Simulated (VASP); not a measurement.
# Rb3Br2Cl (P1) in VASP: single point with PBEsol

Aim: the single point of Rb3Br2Cl with PBEsol.

All numbers are computed with VASP 6.6.1; they aren't measurements. Logs are shortened: lines on timing, memory, paths and dates and some standing lists are left out, and cuts for length are marked.

## (1) The cell of the first run

The typed cell holds 18 atoms: a = 6.928 Å, b = 10.931 Å, c = 10.953 Å, α = 84.25°, β = 71.57°, γ = 71.53°.

## (2) Single point, PBEsol

INCAR reads:

```
SYSTEM = Rb3Br2Cl
ALGO = Normal
EDIFF = 1E-6
ENCUT = 520
GGA = PS
ISIF = 2
ISMEAR = -1
LASPH = .True.
LCHARG = .True.
LELF = .True.
LREAL = Auto
LVHAR = .True.
LWAVE = .False.
NBANDS = 87
NELM = 60
PREC = Accurate
SIGMA = 0.1034
```

KPOINTS reads:

```
Automatic mesh
0
Gamma
  2 2 2
  0.5 0.5 0.5
```

POSCAR reads:

```
Rb3Br2Cl
1.0
   -4.8985086165     -4.8985086165      0.0000000000
   -2.4492543083     -2.4492543083     10.3676134828
   -9.7970172330      4.8985086165      0.0000000000
Rb Br Cl
9 6 3
Direct
   -0.0033043109      0.3312112287      0.6727678956
    0.6744893901      0.3371929331      0.3256187665
    0.3689164180      0.3081496050      0.0016703043
    0.6383375375      0.0013956925      0.6791471841
    0.3412528154      0.0078171317      0.3210236264
    0.0163889411     -0.0098117084      0.0029557976
    0.3318426489      0.6602595681      0.6651738155
    0.9777757872      0.6661519559      0.3257272349
    0.6377505959      0.6628355707      0.0036365490
    0.8177310568      0.6873982148      0.6780667192
    0.5155800821      0.6705942512      0.3289493720
    0.1604897972      0.6553903665      0.0064912274
    0.5023579326      0.3444677028      0.6757770427
    0.1725995485      0.3341414112      0.3307285530
    0.8231953795      0.3478857508      0.0002905646
    0.1545843575      0.0069971744      0.6840589512
    0.8416149823      0.0179554340      0.3149182307
    0.4759768242      0.0102149834      0.0001865194
```

Potentials or basis: VASP PAW PBE potentials, release 64 (Rb_sv, Br, Cl).

The run is started by

```
$ cat potpaw_PBE.64/Rb_sv/POTCAR potpaw_PBE.64/Br/POTCAR potpaw_PBE.64/Cl/POTCAR > POTCAR
$ mpirun -np 1 vasp_std > vasp.out
```

OUTCAR:

```text
SYSTEM = Rb3Br2Cl
   EDIFF = 1E-6
   ENCUT = 520
   GGA = PS
   ISIF = 2
   ISMEAR = -1
   LASPH = .True.
   LREAL = Auto
   NELM = 60
   PREC = Accurate

 ion  position               nearest neighbor table
   1  0.997  0.331  0.673-  16 3.36  13 3.37  15 3.41  14 3.55  13 3.56  10 3.69   3 4.75   4 4.77
                             7 4.84   9 4.87   7 4.88   6 4.93   5 4.96   2 4.97   4 4.97   3 5.00
   2  0.674  0.337  0.326-  17 3.31  15 3.38  11 3.46  14 3.46  14 3.47  13 3.64   8 4.70   3 4.75
                             9 4.76   5 4.86   5 4.87   7 4.87   6 4.92   3 4.93   1 4.97   8 5.02
   3  0.369  0.308  0.002-  18 3.10  15 3.31  13 3.41  14 3.43  12 3.61  15 3.67   5 4.55   4 4.63
                             6 4.73   1 4.75   2 4.75   9 4.81   6 4.84   2 4.93   1 5.00   8 5.02
   4  0.638  0.001  0.679-  10 3.26  16 3.32  18 3.34  13 3.56  16 3.61  17 3.79   3 4.63   6 4.66
                             1 4.77   9 4.87   7 4.88   5 4.96   1 4.97   6 5.00   7 5.03   8 5.06
   5  0.341  0.008  0.321-  18 3.34  14 3.38  17 3.45  17 3.48  11 3.50  16 3.77   3 4.55   6 4.75
                             8 4.80   6 4.83   2 4.86   2 4.87   9 4.87   4 4.96   1 4.96   7 5.08
   6  0.016  0.990  0.003-  18 3.25  17 3.25  16 3.32  12 3.47  18 3.69  15 3.71   9 4.65   4 4.66
                             3 4.73   5 4.75   8 4.75   5 4.83   3 4.84   7 4.90   2 4.92   1 4.93
   7  0.332  0.660  0.665-  13 3.28  10 3.44  11 3.50  10 3.52  12 3.55  16 3.60   9 4.82   1 4.84
                             8 4.84   2 4.87   4 4.88   1 4.88   6 4.90   4 5.03   8 5.05   9 5.05
   8  0.978  0.666  0.326-  11 3.18  12 3.32  14 3.45  17 3.66  10 3.67  11 3.75   2 4.70   6 4.75
                             5 4.80   9 4.80   9 4.83   7 4.84   1 5.01   2 5.02   3 5.02   7 5.05
   9  0.638  0.663  0.004-  15 3.27  12 3.32  11 3.40  10 3.40  18 3.60  12 3.61   6 4.65   2 4.76
                             8 4.80   3 4.81   7 4.82   8 4.83   1 4.87   4 4.87   5 4.87   7 5.05
  10  0.818  0.687  0.678-   4 3.26   9 3.40   7 3.44   7 3.52   8 3.67   1 3.69
  11  0.516  0.671  0.329-   8 3.18   9 3.40   2 3.46   5 3.50   7 3.50   8 3.75
  12  0.160  0.655  0.006-   8 3.32   9 3.32   6 3.47   7 3.55   9 3.61   3 3.61
  13  0.502  0.344  0.676-   7 3.28   1 3.37   3 3.41   1 3.56   4 3.56   2 3.64
  14  0.173  0.334  0.331-   5 3.38   3 3.43   8 3.45   2 3.46   2 3.47   1 3.55
  15  0.823  0.348  0.000-   9 3.27   3 3.31   2 3.38   1 3.41   3 3.67   6 3.71
  16  0.155  0.007  0.684-   4 3.32   6 3.32   1 3.36   7 3.60   4 3.61   5 3.77
  17  0.842  0.018  0.315-   6 3.25   2 3.31   5 3.45   5 3.48   8 3.66   4 3.79
  18  0.476  0.010  0.000-   3 3.10   6 3.25   4 3.34   5 3.34   9 3.60   6 3.69

  LATTYP: Found a face centered orthorhombic cell.
 ALAT       =     6.9275373209
 B/A-ratio  =     2.9931599074
 C/A-ratio  =     3.0000000000

  Lattice vectors:

 A1 = (  -7.3477629248,   7.3477629247,  10.3676134828)
 A2 = (  -9.7970172330,   4.8985086165,   0.0000000000)
 A3 = (  -2.4492543083,  -2.4492543083,  10.3676134828)

Analysis of symmetry for initial positions (statically):
=====================================================================
 Subroutine PRICEL returns:
 Original cell was already a primitive cell.

 Routine SETGRP: Setting up the symmetry group for a
 face centered orthorhombic supercell.

 Subroutine GETGRP returns: Found  1 space group operations
 (whereof  1 operations were pure point group operations)
 out of a pool of  8 trial point group operations.

The static configuration has the point symmetry C_1 .

Analysis of symmetry for dynamics (positions and initial velocities):
=====================================================================
 Subroutine PRICEL returns:
 Original cell was already a primitive cell.

 Routine SETGRP: Setting up the symmetry group for a
 face centered orthorhombic supercell.

 Subroutine GETGRP returns: Found  1 space group operations
 (whereof  1 operations were pure point group operations)
 out of a pool of  8 trial point group operations.

The dynamic configuration has the point symmetry C_1 .

 Subroutine INISYM returns: Found  1 space group operations
 (whereof  1 operations are pure point group operations),
 and found     1 'primitive' translations

----------------------------------------------------------------------------------------

                                     Primitive cell

  volume of cell :     746.3247

  direct lattice vectors                    reciprocal lattice vectors
    -4.898508617 -4.898508617  0.000000000    -0.068047922 -0.136095844 -0.048227107
    -2.449254308 -2.449254308 10.367613483     0.000000000  0.000000000  0.096454213
    -9.797017233  4.898508617  0.000000000    -0.068047922  0.068047922  0.000000000

  length of vectors
     6.927537321 10.930924145 10.953398255     0.159619712  0.096454213  0.096234294

  position of ions in fractional coordinates (direct lattice)
[... 54 lines left out ...]

  Length of vectors
     0.079809856  0.048227107  0.048117147

  Shift w.r.t. Gamma in fractional coordinates (k-lattice)
     0.500000000  0.500000000  0.500000000

 Subroutine IBZKPT returns following result:
 ===========================================

 Found     16 irreducible k-points:

 Following reciprocal coordinates:
            Coordinates               Weight
  0.250000  0.250000  0.250000      2.000000
  0.250000  0.000000  0.000000      2.000000
 -0.250000  0.000000 -0.250000      2.000000
 -0.250000 -0.250000  0.000000      2.000000
 -0.250000  0.250000  0.250000      2.000000
 -0.250000  0.500000  0.500000      2.000000
[... 8 lines left out ...]
  0.250000  0.000000 -0.250000      2.000000
  0.250000  0.250000  0.500000      2.000000
   k-points           NKPTS =     16   k-points in BZ     NKDIM =     16   number of bands    NBANDS=     87
   number of dos      NEDOS =    301   number of ions     NIONS =     18
   total plane-waves  NPLWV = 381024
   dimension x,y,z NGX =    54 NGY =   84 NGZ =   84
   dimension x,y,z NGXF=   108 NGYF=  168 NGZF=  168
   ions per type =               9   6   3
   NGX,Y,Z   is equivalent  to a cutoff of  12.96, 12.78, 12.75 a.u.
   NGXF,Y,Z  is equivalent  to a cutoff of  25.92, 25.55, 25.50 a.u.
 SYSTEM =  Rb3Br2Cl
   PREC   = accura    normal or accurate (medium, high low for compatibility)
   ISTART =      0    job   : 0-new  1-cont  2-samecut
   ICHARG =      2    charge: 1-file 2-atom 10-const
   ISPIN  =      1    spin polarized calculation?
   LNONCOLLINEAR =      F non collinear calculations
   LSORBIT =      F    spin-orbit coupling
   LASPH  =      T    aspherical Exc in radial PAW
   ENCUT  =  520.0 eV  38.22 Ry    6.18 a.u.  12.88 20.32 20.37*2*pi/ulx,y,z
   NELM   =     60;   NELMIN=  2; NELMDL= -5     # of ELM steps
   EDIFF  = 0.1E-05   stopping-criterion for ELM
   LREAL  =      T    real-space projection
   EDIFFG = 0.1E-04   stopping-criterion for IOM
   NSW    =      0    number of steps for IOM
   IBRION =     -1    ionic relax: 0-MD 1-quasi-New 2-CG
   NFREE  =      0    steps in history (QN), initial steepest desc. (CG)
   ISIF   =      2    stress and relaxation
   ISYM   =      2    0-nonsym 1-usesym 2-fastsym
   POTIM  = 0.5000    time-step for ionic-motion
   TEBEG  =    0.0;   TEEND  =   0.0 temperature during run
   PSTRESS=    0.0 pullay stress
   NELECT =     144.0000    total number of electrons
   NUPDOWN=      -1.0000    fix difference up-down
   EMIN   =  10.00;   EMAX   =-10.00  energy-range for DOS
   EFERMI =   0.00;   METHOD = LEGACY
   ISMEAR =    -1;   SIGMA  =   0.10  broadening in eV -4-tet -1-fermi 0-gaus
   EFERMI_NEDOS =   21; number of points for ismear=-14 and -15
   IALGO  =     38    algorithm
   IMIX   =      4    mixing-type and parameters
     AMIX     =   0.40;   BMIX     =  1.00
     AMIX_MAG =   1.60;   BMIX_MAG =  1.00
  volume/ion in A,a.u.               =      41.46       279.80
  Fermi-wavevector in a.u.,A,eV,Ry     =   0.945990  1.787661 12.175805  0.894896
  Thomas-Fermi vector in A             =   2.073944
   LORBIT       =      0    0 simple, 1 ext, 2 COOP (PROOUT), +10 PAW based schemes
   GGA     = PS    functional components
   LHFCALC =     F    Hartree Fock is set to
   AEXX    =    0.0000 exact exchange contribution
   IVDW    =     0    specifies the selected vdW correction
   LEPSILON=     F    determine dielectric tensor
   LRPA    =     F    only Hartree local field effects (RPA)
 non-spin polarized calculation
  energy-cutoff  :      520.00
  volume of cell :      746.32
 maximum number of plane-waves:     20102
 NGX is ok and might be reduce to    54
   NGX = 25   NGY = 41   NGZ = 41

 number of electron     143.9999997 magnetization

 Free energy of the ion-electron system (eV)
  ---------------------------------------------------
  ext. energy  EPLUGINS =         0.00000000
  ---------------------------------------------------
  free energy    TOTEN  =       -58.29208480 eV

  energy without entropy =      -58.29208480  energy(sigma->0) =      -58.29208480

 E-fermi :   0.3999     XC(G=0):  -7.1405

 val. band max:       -2.1128424874   @ k =   0.2500   0.0000   0.0000
 cond. band min:       2.6534857022   @ k =   0.2500   0.2500   0.2500
 fundamental gap:      4.7663281896
 Fermi energy:         0.3998809927

 k-point     1 :       0.2500    0.2500    0.2500
  band No.  band energies     occupation
      1     -26.5930      2.00000
      2     -26.5367      2.00000
      3     -26.5151      2.00000
      4     -26.4924      2.00000
      5     -26.4730      2.00000
      6     -26.4446      2.00000
[... 1381 lines left out ...]
     83       4.7619      0.00000
     84       4.7949      0.00000
 [bands above 84 left out]

------------------------ aborting loop because EDIFF is reached ----------------------------------------

  FORCE on cell =-STRESS in cart. coord.  units (eV):
  Direction    XX          YY          ZZ          XY          YZ          ZX
  --------------------------------------------------------------------------------------
  -------------------------------------------------------------------------------------
  Total       -3.1294009     -3.0386782     -2.2598740     -0.0382710      0.0033567      0.0456955
  in kB       -6.7180617     -6.5233021     -4.8513991     -0.0821584      0.0072059      0.0980971
  external PRESSURE =      -6.0309210 kB  Pullay stress =       0.0000000 kB

 VOLUME and BASIS-vectors are now :
 -----------------------------------------------------------------------------
  energy-cutoff  :      520.00
  volume of cell :      746.32
      direct lattice vectors                 reciprocal lattice vectors
    -4.898508617 -4.898508617  0.000000000    -0.068047922 -0.136095844 -0.048227107
    -2.449254308 -2.449254308 10.367613483     0.000000000  0.000000000  0.096454213
    -9.797017233  4.898508617  0.000000000    -0.068047922  0.068047922  0.000000000

 POSITION                                       TOTAL-FORCE (eV/Angst)
 -----------------------------------------------------------------------------------
    -12.28466     -2.39798      3.43387        -0.033536     -0.082831     -0.022989
     -7.31996     -2.53482      3.49589        -0.058154      0.058472     -0.092644
     -2.57824     -2.55369      3.19478         0.144086      0.142886      0.286692
     -9.78394      0.19649      0.01447        -0.026687     -0.107282      0.167796
     -4.83585     -0.11824      0.08105        -0.029553      0.078887     -0.052171
     -2.53446     -2.49103     10.26589         0.116140      0.033764      0.081016
[... 10 lines left out ...]
     -7.25189     -2.62401      0.18615        -0.036156      0.106716     -0.105021
     -2.35842     -2.35568      0.10590        -0.078708     -0.042925     -0.246995
 -----------------------------------------------------------------------------------
    total drift:                               -0.007436      0.006973      0.012941

  FREE ENERGIE OF THE ION-ELECTRON SYSTEM (eV)
  ---------------------------------------------------
  free  energy   TOTEN  =       -58.2920847990 eV

  energy  without entropy=      -58.2920847980  energy(sigma->0) =      -58.29208480
```

Wall time 45 min (1 thread of Intel Xeon Platinum 8375C at 2.90GHz (Ice Lake), shared host); peak memory 1.1 GiB.

What came out:

```
Free energy            : -58.2921 eV
Pressure               : -0.6 GPa
Largest force          : 0.402 eV/Å
Band gap on the k mesh : 4.77 eV
```

Forces in eV/Å, atoms in the order of the input:
```
Rb  -0.034 -0.083 -0.023
Rb  -0.058  0.058 -0.093
Rb   0.144  0.143  0.287
Rb  -0.027 -0.107  0.168
Rb  -0.030  0.079 -0.052
Rb   0.116  0.034  0.081
Rb  -0.056  0.050  0.266
Rb  -0.350 -0.173  0.098
Rb  -0.104 -0.161  0.183
Br   0.142 -0.066 -0.251
Br   0.174  0.293  0.043
Br   0.127 -0.007  0.045
Br   0.155 -0.015 -0.187
Br  -0.068  0.055  0.043
Br  -0.086 -0.111 -0.242
Cl   0.069 -0.054 -0.013
Cl  -0.036  0.107 -0.105
Cl  -0.079 -0.043 -0.247
```

Stress tensor (GPa, compression positive):
```
-0.67 -0.01  0.01
-0.01 -0.65  0.00
 0.01  0.00 -0.49
```

Caveat: the atoms stand as in a frame of molecular dynamics; the PAW data sets were made with another functional, which shifts forces and pressure a little; a shifted mesh leaves out Γ, where band edges can lie. A k mesh can miss the band edges.
